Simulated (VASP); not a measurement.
# What goes wrong when MgCo3C is relaxed with a bad input

Some relaxations of MgCo3C get a fault in the input on purpose. Which of them show, and how? The starting structure is a computed structure from the Materials Project. The first relaxation on each setting starts from this cell expanded by 3 % in volume.

Program: VASP 6.6.1. Level of theory: Kohn-Sham DFT with plane waves and PAW; PBEsol. Results are calculated unless marked as measured.

### 1. The structure

The structure is cubic, space group Pm-3m (No. 221). Conventional cell: a = 3.762 Å, b = 3.762 Å, c = 3.762 Å, α = 90.00°, β = 90.00°, γ = 90.00°. Nearest to Co lie 2 C at 1.88 Å and 4 Mg at 2.66 Å and 8 Co at 2.66 Å. Nearest to Mg lie 12 Co at 2.66 Å. Nearest to C lie 6 Co at 1.88 Å. Farther neighbours are not listed.

Structure file:

```cif
data_structure
_symmetry_space_group_name_H-M 'Pm-3m'
_symmetry_Int_Tables_number 221
_cell_length_a 3.7624
_cell_length_b 3.7624
_cell_length_c 3.7624
_cell_angle_alpha 90.000
_cell_angle_beta 90.000
_cell_angle_gamma 90.000
_cell_volume 53.26
loop_
_atom_site_label
_atom_site_type_symbol
_atom_site_symmetry_multiplicity
_atom_site_Wyckoff_symbol
_atom_site_fract_x
_atom_site_fract_y
_atom_site_fract_z
_atom_site_occupancy
Co1 Co 3 c 0.50000 0.50000 0.00000 1
Mg1 Mg 1 a 0.00000 0.00000 0.00000 1
C1 C 1 b 0.50000 0.50000 0.50000 1
```

### 2. Reference relaxation

This run starts from the cell of an earlier relaxation, which isn't shown; the restart sets up the plane waves anew.

INCAR

```
SYSTEM = MgCo3C
PREC = Accurate
ENCUT = 520
EDIFF = 1E-06
NELM = 100
ISMEAR = 1
SIGMA = 0.15
LREAL = .FALSE.
ALGO = Normal
GGA = PS
NBANDS = 27
ISPIN = 2
MAGMOM = 2 -2 2 0 0
LASPH = .TRUE.
LMAXMIX = 4
LORBIT = 11
LWAVE = .FALSE.
LCHARG = .FALSE.
KPAR = 8
IBRION = 2
NSW = 50
ISIF = 3
EDIFFG = -0.006
```

POSCAR

```
MgCo3C
1.0
    3.7287057711      0.0000000000      0.0000000000
    0.0000000000      3.7286234821      0.0000000000
    0.0000000000      0.0000000000      3.7287057711
Co Mg C
3 1 1
Direct
    0.5000000000      0.5000000000      0.0000000000
    0.5000000000      0.0000000000      0.5000000000
    0.0000000000      0.5000000000      0.5000000000
    0.0000000000      0.0000000000      0.0000000000
    0.5000000000      0.5000000000      0.5000000000
```

KPOINTS

```
Automatic mesh
0
Gamma
8 8 8
0 0 0
```

Potentials, in the order of the species: Co, Mg and C (PBE family, release 64).

Command:

```
$ mpirun -np 8 vasp_std
```

The program printed:

```text
[banner, memory and clock lines left out]
running    8 mpi-ranks, on    1 nodes
 distrk:  each k-point on    1 cores,    8 groups
 distr:  one band on    1 cores,    1 groups

 POSCAR found type information on POSCAR CoMgC
 POSCAR found :  3 types and       5 ions
|                                                                             |
|           W    W    AA    RRRRR   N    N  II  N    N   GGGG   !!!           |
|           W    W   A  A   R    R  NN   N  II  NN   N  G    G  !!!           |
|           W    W  A    A  R    R  N N  N  II  N N  N  G       !!!           |
|           W WW W  AAAAAA  RRRRR   N  N N  II  N  N N  G  GGG   !            |
|           WW  WW  A    A  R   R   N   NN  II  N   NN  G    G                |
|           W    W  A    A  R    R  N    N  II  N    N   GGGG   !!!           |
|                                                                             |
|     For optimal performance we recommend to set                             |
|       NCORE = 2 up to number-of-cores-per-socket                            |
|     NCORE specifies how many cores store one orbital (NPAR=cpu/NCORE).      |
|     This setting can greatly improve the performance of VASP for DFT.       |
|     The default, NCORE=1 might be grossly inefficient on modern             |
|     multi-core architectures or massively parallel machines. Do your        |
|     Unfortunately you need to use the default for GW and RPA                |
|     calculations (for HF NCORE is supported but not extensively tested      |
|     yet).                                                                   |
|                                                                             |

|                                                                             |
|               ----> ADVICE to this user running VASP <----                  |
|                                                                             |
|     You enforced a specific xc type in the INCAR file but a different       |
|     [... a line on the potential file left out ...]
|     I HOPE YOU KNOW WHAT YOU ARE DOING!                                     |
|                                                                             |

 LDA part: xc-table for (Slater+PW92), standard interpolation
 POSCAR, INCAR and KPOINTS ok, starting setup
 FFT: planning ... GRIDC
 FFT: planning ... GRID_SOFT
 FFT: planning ... GRID
 WAVECAR not read
 entering main loop
       N       E                     dE             d eps       ncg     rms          rms(c)
DAV:   1     0.217680084624E+03    0.21768E+03   -0.14341E+04  8268   0.145E+03
DAV:   2    -0.227896283864E+02   -0.24047E+03   -0.22252E+03  8156   0.306E+02
DAV:   3    -0.411239438595E+02   -0.18334E+02   -0.17273E+02  9111   0.102E+02
DAV:   4    -0.417309241273E+02   -0.60698E+00   -0.60339E+00  8960   0.182E+01
DAV:   5    -0.417470961613E+02   -0.16172E-01   -0.16170E-01  9519   0.277E+00    0.287E+01
DAV:   6    -0.409871422114E+02    0.75995E+00   -0.50124E+01  9727   0.121E+02    0.222E+01
DAV:   7    -0.362168787314E+02    0.47703E+01   -0.22183E+01  9590   0.915E+01    0.158E+01
DAV:   8    -0.357480417166E+02    0.46884E+00   -0.58279E+00  9917   0.487E+01    0.102E+01
DAV:   9    -0.351479016508E+02    0.60014E+00   -0.77398E-01 10542   0.212E+01    0.276E+00
DAV:  10    -0.351430527454E+02    0.48489E-02   -0.11210E-01 10502   0.465E+00    0.132E+00
DAV:  11    -0.351454720345E+02   -0.24193E-02   -0.27310E-02 12275   0.280E+00    0.609E-01
DAV:  12    -0.351457509253E+02   -0.27889E-03   -0.71683E-03 11665   0.976E-01    0.199E-01
DAV:  13    -0.351455739631E+02    0.17696E-03   -0.75200E-04 10851   0.408E-01    0.104E-01
DAV:  14    -0.351455581486E+02    0.15814E-04   -0.16444E-04 11170   0.195E-01    0.383E-02
DAV:  15    -0.351455610891E+02   -0.29405E-05   -0.28822E-05  9709   0.675E-02    0.168E-02
DAV:  16    -0.351455615459E+02   -0.45677E-06   -0.25649E-06  6116   0.275E-02
   1 F= -.35145562E+02 E0= -.35148161E+02  d E =-.351456E+02  mag=     1.0154
 curvature:   0.00 expect dE= 0.000E+00 dE for cont linesearch  0.000E+00
 trial: gam= 0.00000 g(F)=  0.000E+00 g(S)=  0.997E-05 ort = 0.000E+00 (trialstep = 0.100E+01)
 search vector abs. value=  0.997E-05
 reached required accuracy - stopping structural energy minimisation
```

The job ended after 19 s (8 MPI ranks of Intel Xeon 6975P-C (Granite Rapids), shared host; peak memory 2.3 GiB; 2 min of CPU time).

Lines that name or quote the potential files are left out of all logs, and their timing lines are given in words.

OUTCAR, selected parts (step 2):

```text
ion  position               nearest neighbor table
   1  0.500  0.500  0.000-   5 1.86   5 1.86   2 2.64   2 2.64   4 2.64   2 2.64   4 2.64   2 2.64
                             4 2.64   4 2.64   3 2.64   3 2.64   3 2.64   3 2.64
   2  0.500  0.000  0.500-   5 1.86   5 1.86   1 2.64   1 2.64   1 2.64   3 2.64   3 2.64   1 2.64
                             3 2.64   3 2.64   4 2.64   4 2.64   4 2.64   4 2.64
   3  0.000  0.500  0.500-   5 1.86   5 1.86   2 2.64   4 2.64   2 2.64   4 2.64   4 2.64   2 2.64
                             4 2.64   2 2.64   1 2.64   1 2.64   1 2.64   1 2.64
   4  0.000  0.000  0.000-   1 2.64   3 2.64   3 2.64   1 2.64   3 2.64   3 2.64   1 2.64   1 2.64
                             2 2.64   2 2.64   2 2.64   2 2.64
   5  0.500  0.500  0.500-   2 1.86   2 1.86   3 1.86   1 1.86   1 1.86   3 1.86

  LATTYP: Found a simple tetragonal cell.
 ALAT       =     3.7287057711
 C/A-ratio  =     0.9999779309

 Subroutine GETGRP returns: Found 16 space group operations
 (whereof 16 operations were pure point group operations)

The static configuration has the point symmetry D_4h.

 Found     75 irreducible k-points:

   k-points           NKPTS =     75   k-points in BZ     NKDIM =     75   number of bands    NBANDS=     27

   dimension x,y,z NGX =    28 NGY =   28 NGZ =   28
   dimension x,y,z NGXF=    56 NGYF=   56 NGZF=   56

   ENCUT  =  520.0 eV  38.22 Ry    6.18 a.u.   6.93  6.93  6.93*2*pi/ulx,y,z

   NELECT =      33.0000    total number of electrons

 k-points in reciprocal lattice and weights: Automatic mesh
   0.00000000  0.00000000  0.00000000       0.002
   0.12500000  0.00000000  0.00000000       0.008
   0.25000000  0.00000000  0.00000000       0.008
   0.37500000  0.00000000  0.00000000       0.008
   0.50000000  0.00000000  0.00000000       0.004
   0.00000000  0.12500000  0.00000000       0.004
   0.12500000  0.12500000  0.00000000       0.016
   0.25000000  0.12500000  0.00000000       0.016
   0.37500000  0.12500000  0.00000000       0.016
[...]
0.50000000  0.37500000  0.50000000       0.004
   0.50000000  0.50000000  0.50000000       0.002

 average (electrostatic) potential at core
       1 -79.5901       2 -79.5904       3 -79.5901       4 -31.3700       5 -46.9521

 E-fermi :   8.5080

 spin component 1
 k-point     1 :       0.0000    0.0000    0.0000
  band No.  band energies     occupation
    ...
     15       7.6281      1.00000
     16       8.3313      1.03510
     17       8.3313      1.03510
     18       8.3321      1.03501
     19       8.5080      0.50018
     20      13.0488      0.00000
     21      14.3308      0.00000
     22      14.3308      0.00000
     23      14.3312      0.00000
     24      14.6612      0.00000
    ...

 k-point     2 :       0.1250    0.0000    0.0000
  band No.  band energies     occupation
    ...
     15       7.6330      1.00000
     16       8.3314      1.03509
     17       8.4408      0.84032
     18       8.4414      0.83796
     19       8.4417      0.83639
     20      13.1167      0.00000
     21      13.5984      0.00000
     22      14.4402      0.00000
     23      14.4406      0.00000
     24      14.7029      0.00000
    ...

 k-point     3 :       0.2500    0.0000    0.0000
  band No.  band energies     occupation
    ...
     13       7.5017      1.00000
     14       7.6265      1.00000
     15       7.6276      1.00000
     16       8.2517      1.01816
     17       8.3318      1.03505
     18       8.7435     -0.02445
     19       8.7437     -0.02440
     20      13.1888      0.00000
     21      13.3024      0.00000
     22      14.7138      0.00000
    ...

 k-point     4 :       0.3750    0.0000    0.0000
  band No.  band energies     occupation
    ...
     13       7.4044      1.00000
     14       7.6090      1.00000
     15       7.6099      1.00000
     16       7.9934      1.00001
     17       8.3321      1.03500
     18       9.0872     -0.00000
     19       9.0873     -0.00000
     20      13.0501      0.00000
     21      13.4907      0.00000
     22      15.0058      0.00000
    ...

 k-point     5 :       0.5000    0.0000    0.0000
  band No.  band energies     occupation
    ...
     13       7.3617      1.00000
     14       7.6001      1.00000
     15       7.6009      1.00000
     16       7.8522      1.00000
     17       8.3323      1.03499
     18       9.2405     -0.00000
     19       9.2407     -0.00000
     20      13.0186      0.00000
     21      13.5650      0.00000
     22      15.1347      0.00000
    ...

 k-point     6 :       0.0000    0.1250    0.0000
  band No.  band energies     occupation
    ...
     15       7.6331      1.00000
     16       8.3322      1.03500
     17       8.4405      0.84130
     18       8.4405      0.84130
     19       8.4418      0.83606
     20      13.1167      0.00000
     21      13.5987      0.00000
     22      14.4403      0.00000
     23      14.4403      0.00000
     24      14.7025      0.00000
    ...

  Total       -0.0194006     -0.0167596     -0.0194006     -0.0000000      0.0000000      0.0000000
  in kB       -0.5995984     -0.5179768     -0.5995984     -0.0000000      0.0000000      0.0000000
  external PRESSURE =      -0.5723912 kB  Pullay stress =       0.0000000 kB

  energy-cutoff  :      520.00
  volume of cell :       51.84
      direct lattice vectors                 reciprocal lattice vectors
     3.728705771  0.000000000  0.000000000     0.268189571  0.000000000  0.000000000
     0.000000000  3.728623482  0.000000000     0.000000000  0.268195490  0.000000000
     0.000000000  0.000000000  3.728705771     0.000000000  0.000000000  0.268189571

 POSITION                                       TOTAL-FORCE (eV/Angst)
 -----------------------------------------------------------------------------------
      1.86435      1.86431      0.00000         0.000000      0.000000      0.000000
      1.86435      0.00000      1.86435         0.000000      0.000000      0.000000
      0.00000      1.86431      1.86435         0.000000      0.000000      0.000000
      0.00000      0.00000      0.00000         0.000000      0.000000      0.000000
      1.86435      1.86431      1.86435         0.000000      0.000000      0.000000
 -----------------------------------------------------------------------------------
    total drift:                                0.000000      0.000000      0.000000

  FREE ENERGIE OF THE ION-ELECTRON SYSTEM (eV)
  ---------------------------------------------------
  free  energy   TOTEN  =       -35.1455615459 eV

  energy  without entropy=      -35.1533590998  energy(sigma->0) =      -35.14816073

 reached required accuracy - stopping structural energy minimisation

 total charge
# of ion       s       p       d       tot
------------------------------------------
    1        0.456   0.613   7.483   8.552
    2        0.456   0.613   7.483   8.552
    3        0.456   0.613   7.483   8.552
    4        0.208   0.192   0.047   0.447
    5        0.890   1.566   0.000   2.456
--------------------------------------------------
tot          2.467   3.597  22.496  28.559

 magnetization (x)
# of ion       s       p       d       tot
------------------------------------------
    1       -0.002  -0.011   0.387   0.374
    2       -0.002  -0.010   0.389   0.376
    3       -0.002  -0.011   0.387   0.374
    4       -0.003  -0.007  -0.002  -0.013
    5       -0.003  -0.027   0.000  -0.030
--------------------------------------------------
tot         -0.014  -0.066   1.161   1.082

[... 6 further parts left out ...]
```

The PAW data sets were made with PBE, which is usual practice but a small mismatch for other functionals. The run keeps the 16 symmetry operations of its start, so it cannot find a distortion of lower symmetry.

The reference relaxation ends at 10.368 Å³ an atom.

### 3. Relaxation with a loose energy criterion for the relaxation

A slip made on purpose: a loose energy criterion for the relaxation. Against step 2 the input has EDIFFG = 0.1 (also changed: NELM).

Edit INCAR of step 2 so:

```diff
@@ -4,3 +4,3 @@
 EDIFF = 1E-06
-NELM = 100
+NELM = 60
 ISMEAR = 1
@@ -22,2 +22,2 @@
 ISIF = 3
-EDIFFG = -0.006
+EDIFFG = 0.1
```

Edit POSCAR of step 2 so:

```diff
@@ -2,5 +2,5 @@
 1.0
-    3.7287057711      0.0000000000      0.0000000000
-    0.0000000000      3.7286234821      0.0000000000
-    0.0000000000      0.0000000000      3.7287057711
+    3.7996441018      0.0000000000      0.0000000000
+    0.0000000000      3.7996441018      0.0000000000
+    0.0000000000      0.0000000000      3.7996441018
 Co Mg C
```

KPOINTS is that of step 2.

Command:

```
$ mpirun -np 8 vasp_std
```

The program printed:

```text
[banner, memory and clock lines left out]
running    8 mpi-ranks, on    1 nodes
[...]
[... a notice as in an earlier step ...]

 [... a notice as in an earlier step ...]

 LDA part: xc-table for (Slater+PW92), standard interpolation
 POSCAR, INCAR and KPOINTS ok, starting setup
[...]
entering main loop
       N       E                     dE             d eps       ncg     rms          rms(c)
DAV:   1     0.211750071388E+03    0.21175E+03   -0.14242E+04  8276   0.143E+03
DAV:   2    -0.232655979564E+02   -0.23502E+03   -0.21757E+03  8139   0.301E+02
DAV:   3    -0.410153823449E+02   -0.17750E+02   -0.16692E+02  9135   0.995E+01
DAV:   4    -0.416435184084E+02   -0.62814E+00   -0.62384E+00  8933   0.181E+01
[...]
DAV:  15    -0.350371593788E+02   -0.45991E-05   -0.14202E-04  8642   0.123E-01    0.331E-02
DAV:  16    -0.350371574397E+02    0.19391E-05   -0.13676E-05 10870   0.582E-02    0.175E-02
DAV:  17    -0.350371573366E+02    0.10312E-06   -0.31036E-06  5970   0.338E-02
[...]
DAV:  12    -0.350417074781E+02   -0.19200E-06   -0.19427E-06  5788   0.111E-02
   2 F= -.35041707E+02 E0= -.35044049E+02  d E =-.455014E-02  mag=     0.9794
 trial-energy change:   -0.004550  1 .order    0.015318   -0.405518    0.436154
 step:   0.5172(harm=  0.4818)  dis= 0.00000  next Energy=   -35.144766 (dE=-0.108E+00)
[...]
N       E                     dE             d eps       ncg     rms          rms(c)
DAV:   1    -0.364219259560E+02   -0.13802E+01   -0.12788E+01  8547   0.525E+01    0.947E+00
DAV:   2    -0.364668783705E+02   -0.44952E-01   -0.10209E+01  9032   0.552E+01    0.785E+00
DAV:   3    -0.351785759533E+02    0.12883E+01   -0.28414E+00  9003   0.305E+01    0.195E+00
DAV:   4    -0.351612798786E+02    0.17296E-01   -0.95569E-02  8240   0.244E+00    0.120E+00
[...]
DAV:   9    -0.351463186822E+02   -0.12034E-04   -0.28303E-05 11846   0.503E-02    0.143E-02
DAV:  10    -0.351463167194E+02    0.19628E-05   -0.29883E-06  8390   0.226E-02    0.446E-03
DAV:  11    -0.351463168988E+02   -0.17947E-06   -0.63662E-07  4261   0.845E-03
   3 F= -.35146317E+02 E0= -.35148916E+02  d E =-.109160E+00  mag=     1.0158
[...]
reached required accuracy - stopping structural energy minimisation
```

The job ended after 49 s (8 MPI ranks; peak memory 2.5 GiB).

OUTCAR, selected parts (step 3):

```text
  Total       -0.0284944     -0.0248912     -0.0284944      0.0000000      0.0000000      0.0000000
  in kB       -0.8806531     -0.7692914     -0.8806531      0.0000000      0.0000000      0.0000000
  external PRESSURE =      -0.8435326 kB  Pullay stress =       0.0000000 kB

 POSITION                                       TOTAL-FORCE (eV/Angst)
 -----------------------------------------------------------------------------------
      1.86435      1.86431      0.00000         0.000000      0.000000      0.000000
      1.86435     -0.00000      1.86435        -0.000000     -0.000000      0.000000
     -0.00000      1.86431      1.86435        -0.000000     -0.000000      0.000000
      0.00000      0.00000      0.00000         0.000000      0.000000      0.000000
      1.86435      1.86431      1.86435         0.000000      0.000000      0.000000
 -----------------------------------------------------------------------------------
    total drift:                                0.000000      0.000000      0.000000

  FREE ENERGIE OF THE ION-ELECTRON SYSTEM (eV)
  ---------------------------------------------------
  free  energy   TOTEN  =       -35.1463168988 eV

  energy  without entropy=      -35.1541140876  energy(sigma->0) =      -35.14891596

 magnetization (x)
# of ion       s       p       d       tot
------------------------------------------
    1       -0.002  -0.011   0.388   0.375
    2       -0.002  -0.011   0.388   0.375
    3       -0.002  -0.011   0.388   0.375
    4       -0.003  -0.007  -0.002  -0.013
    5       -0.003  -0.027   0.000  -0.030
--------------------------------------------------
tot         -0.014  -0.065   1.161   1.082

[... 2 parts as in an earlier step ...]

[... 2 further parts left out ...]
[key lines of the parts left out:]
E-fermi :   8.5079
```

With a loose energy criterion for the relaxation the cell ends at 10.368 Å³ an atom, +0.00 % from the reference.

(Part 1 of 2 ends here.)

[Lines on the potential files, build, host, timing and source positions are cut from VASP's logs without a mark.]

[Logs are printed without paths, hosts, clocks, repeated set-up lines and the standing remarks that a program may print on its own settings, such as how far it seeks lower states.]

[Hosts, paths, dates, database ids (printed as entryN), source tags and the programs' standing remarks are cut or masked in the printed files.]
